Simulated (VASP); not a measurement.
# PrAg (Pm-3m) in VASP: reference runs

How does PrAg come out in PBE? The cell is run as given.

Program: VASP 6.6.1. These are calculated values, not measurements. Logs are shortened: lines on timing, memory, paths and dates and some standing lists are left out, and cuts for length are marked.

## Step 1: Starting point

The structure is cubic, space group Pm-3m (No. 221). The conventional cell has a = 3.780 Å, b = 3.780 Å, c = 3.780 Å, α = 90.00°, β = 90.00°, γ = 90.00°. Around Pr (site symmetry m-3m) lie 8 Ag at 3.27 Å. Ag (site symmetry m-3m) is surrounded by 8 Pr at 3.27 Å.

## Step 2: Single point, PBE, collinear spin, ferromagnetic start

The input, INCAR:

```
PREC = Accurate
ENCUT = 520
EDIFF = 1E-7
ISMEAR = -1
SIGMA = 0.05
LREAL = False
LASPH = True
NELM = 150
ALGO = Normal
ISIF = 2
LWAVE = False
LCHARG = False
ISPIN = 2
MAGMOM = 2 0
LORBIT = 11
LMAXMIX = 6
GGA = PE
NBANDS = 23
```

The input, KPOINTS:

```
Automatic mesh
0
Gamma
  7 7 7
```

The input, POSCAR:

```
PrAg
1.0
    3.7800000000      0.0000000000      0.0000000000
    0.0000000000      3.7800000000      0.0000000000
    0.0000000000      0.0000000000      3.7800000000
Pr Ag
1 1
Direct
    0.5000000000      0.5000000000      0.5000000000
    0.0000000000      0.0000000000      0.0000000000
```

Potentials or basis: VASP PAW PBE potentials, release 64 (Pr, Ag).

Launch:

```console
> cat potpaw_PBE.64/Pr/POTCAR potpaw_PBE.64/Ag/POTCAR > POTCAR
> mpirun -np 1 vasp_std > vasp.out
```

OUTCAR:

```text
PREC = Accurate
   ENCUT = 520
   EDIFF = 1E-7
   ISMEAR = -1
   LREAL = False
   LASPH = True
   NELM = 150
   ISIF = 2
   ISPIN = 2
   LORBIT = 11
   GGA = PE

 ion  position               nearest neighbor table
   1  0.500  0.500  0.500-   2 3.27   2 3.27   2 3.27   2 3.27   2 3.27   2 3.27   2 3.27   2 3.27

   2  0.000  0.000  0.000-   1 3.27   1 3.27   1 3.27   1 3.27   1 3.27   1 3.27   1 3.27   1 3.27

  LATTYP: Found a simple cubic cell.
 ALAT       =     3.7800000000

  Lattice vectors:

 A1 = (   3.7800000000,   0.0000000000,   0.0000000000)
 A2 = (   0.0000000000,   3.7800000000,   0.0000000000)
 A3 = (   0.0000000000,   0.0000000000,   3.7800000000)

Analysis of symmetry for initial positions (statically):
=====================================================================
 Subroutine PRICEL returns:
 Original cell was already a primitive cell.

 Routine SETGRP: Setting up the symmetry group for a
 simple cubic supercell.

 Subroutine GETGRP returns: Found 48 space group operations
 (whereof 48 operations were pure point group operations)
 out of a pool of 48 trial point group operations.

The static configuration has the point symmetry O_h .

Analysis of symmetry for dynamics (positions and initial velocities):
=====================================================================
 Subroutine PRICEL returns:
 Original cell was already a primitive cell.

 Routine SETGRP: Setting up the symmetry group for a
 simple cubic supercell.

 Subroutine GETGRP returns: Found 48 space group operations
 (whereof 48 operations were pure point group operations)
 out of a pool of 48 trial point group operations.

The dynamic configuration has the point symmetry O_h .

Analysis of structural, dynamic, and magnetic symmetry:
=====================================================================
 Subroutine PRICEL returns:
 Original cell was already a primitive cell.

 Routine SETGRP: Setting up the symmetry group for a
 simple cubic supercell.

 Subroutine GETGRP returns: Found 48 space group operations
 (whereof 48 operations were pure point group operations)
 out of a pool of 48 trial point group operations.

The overall configuration has the point symmetry O_h .

 Subroutine INISYM returns: Found 48 space group operations
 (whereof 48 operations are pure point group operations),
[... 110 lines left out ...]
     AMIX     =   0.40;   BMIX     =  1.00
     AMIX_MAG =   1.60;   BMIX_MAG =  1.00
  volume/ion in A,a.u.               =      27.01       182.24
  Fermi-wavevector in a.u.,A,eV,Ry     =   1.249262  2.360762 21.233999  1.560655
  Thomas-Fermi vector in A             =   2.383310
   LORBIT       =     11    0 simple, 1 ext, 2 COOP (PROOUT), +10 PAW based schemes
   GGA     = PE    functional components
   LHFCALC =     F    Hartree Fock is set to
   AEXX    =    0.0000 exact exchange contribution
   IVDW    =     0    specifies the selected vdW correction
   LEPSILON=     F    determine dielectric tensor
   LRPA    =     F    only Hartree local field effects (RPA)
 spin polarized calculation
  energy-cutoff  :      520.00
  volume of cell :       54.01
 maximum number of plane-waves:      1467
   NGX = 15   NGY = 15   NGZ = 15

 number of electron      23.9999989 magnetization       2.6121885

 Free energy of the ion-electron system (eV)
  ---------------------------------------------------
  ext. energy  EPLUGINS =         0.00000000
  ---------------------------------------------------
  free energy    TOTEN  =        -8.69864472 eV

  energy without entropy =       -8.60681419  energy(sigma->0) =       -8.65272946

 E-fermi :   6.6250     XC(G=0): -10.4517

 val. band max:        6.6232499019   @ k =   0.4286   0.4286   0.2857
 cond. band min:       6.6253439442   @ k =   0.4286   0.2857   0.2857
 fundamental gap:      0.0020940423
 Fermi energy:         6.6250230520

 spin component 1

 k-point     1 :       0.0000    0.0000    0.0000
  band No.  band energies     occupation
      1     -29.5147      1.00000
      2     -11.3320      1.00000
      3     -11.3320      1.00000
      4     -11.3319      1.00000
      5       1.1607      1.00000
      6       1.3755      1.00000
[... 509 lines left out ...]
     22      11.5139      0.00000
     23      12.4509      0.00000
 Fermi energy:         6.6250230520

 spin component 2

 k-point     1 :       0.0000    0.0000    0.0000
  band No.  band energies     occupation
      1     -28.4275      1.00000
      2     -10.4935      1.00000
      3     -10.4935      1.00000
      4     -10.4935      1.00000
      5       1.4148      1.00000
      6       1.4221      1.00000
[... 509 lines left out ...]
     22      12.0978      0.00000
     23      12.9834      0.00000

------------------------ aborting loop because EDIFF is reached ----------------------------------------

  FORCE on cell =-STRESS in cart. coord.  units (eV):
  Direction    XX          YY          ZZ          XY          YZ          ZX
  --------------------------------------------------------------------------------------
  -------------------------------------------------------------------------------------
  Total       -0.1159798     -0.1159798     -0.1159798      0.0000000      0.0000000      0.0000000
  in kB       -3.4404687     -3.4404687     -3.4404687      0.0000000      0.0000000      0.0000000
  external PRESSURE =      -3.4404687 kB  Pullay stress =       0.0000000 kB

 VOLUME and BASIS-vectors are now :
 -----------------------------------------------------------------------------
  energy-cutoff  :      520.00
  volume of cell :       54.01
      direct lattice vectors                 reciprocal lattice vectors
     3.780000000  0.000000000  0.000000000     0.264550265  0.000000000  0.000000000
     0.000000000  3.780000000  0.000000000     0.000000000  0.264550265  0.000000000
     0.000000000  0.000000000  3.780000000     0.000000000  0.000000000  0.264550265

 POSITION                                       TOTAL-FORCE (eV/Angst)
 -----------------------------------------------------------------------------------
      1.89000      1.89000      1.89000         0.000000      0.000000      0.000000
      0.00000      0.00000      0.00000         0.000000      0.000000      0.000000
 -----------------------------------------------------------------------------------
    total drift:                               -0.000000      0.000000      0.000000

  FREE ENERGIE OF THE ION-ELECTRON SYSTEM (eV)
  ---------------------------------------------------
  free  energy   TOTEN  =        -8.6986447195 eV

  energy  without entropy=       -8.6068141939  energy(sigma->0) =       -8.65272946

 total charge

# of ion       s       p       d       f       tot
--------------------------------------------------
    1        1.985   5.332   0.447   2.236  10.001
    2        0.567   0.251   9.066   0.000   9.883
--------------------------------------------------
tot          2.552   5.583   9.513   2.236  19.883

 magnetization (x)

# of ion       s       p       d       f       tot
--------------------------------------------------
    1       -0.011  -0.038   0.082   2.176   2.209
    2       -0.005   0.028  -0.005   0.000   0.019
--------------------------------------------------
tot         -0.016  -0.010   0.078   2.176   2.228
```

It took 52 s on 1 thread of Intel Xeon Platinum 8559C (Emerald Rapids), shared host; peak memory 0.2 GiB.

Results:

```
Free energy                                           : -8.6986 eV
Pressure                                              : -0.3 GPa
Band gap on the k mesh                                : none (metal or under the smearing width)
Net moment                                            : 2.61 μB per cell
Site moments                                          : Pr +2.21; Ag +0.02 μB
Valence electrons inside the program's atomic spheres : Pr 10.00; Ag 9.88
```

Levels at points of the mesh, in eV from the Fermi level:
Spin up:
```csv
k point,band 10,band 11,band 12,band 13,band 14,band 15,band 16,band 17
"(0.00, 0.00, 0.00)",-4.62,-0.15,0.02,0.02,0.02,0.25,0.25,0.57
```
Spin down:
```csv
k point,band 8,band 9,band 10,band 11,band 12,band 13
"(0.00, 0.00, 0.00)",-4.61,-4.61,-4.61,0.74,0.74,1.53
```

Caveat: the magnetic or orbital state may not be the lowest; spin-orbit coupling is left out, which moves the levels of the heavy elements; without U or exact exchange the f levels are misplaced, which can shift volumes. The state reached can hang on the start; a lower one may exist.
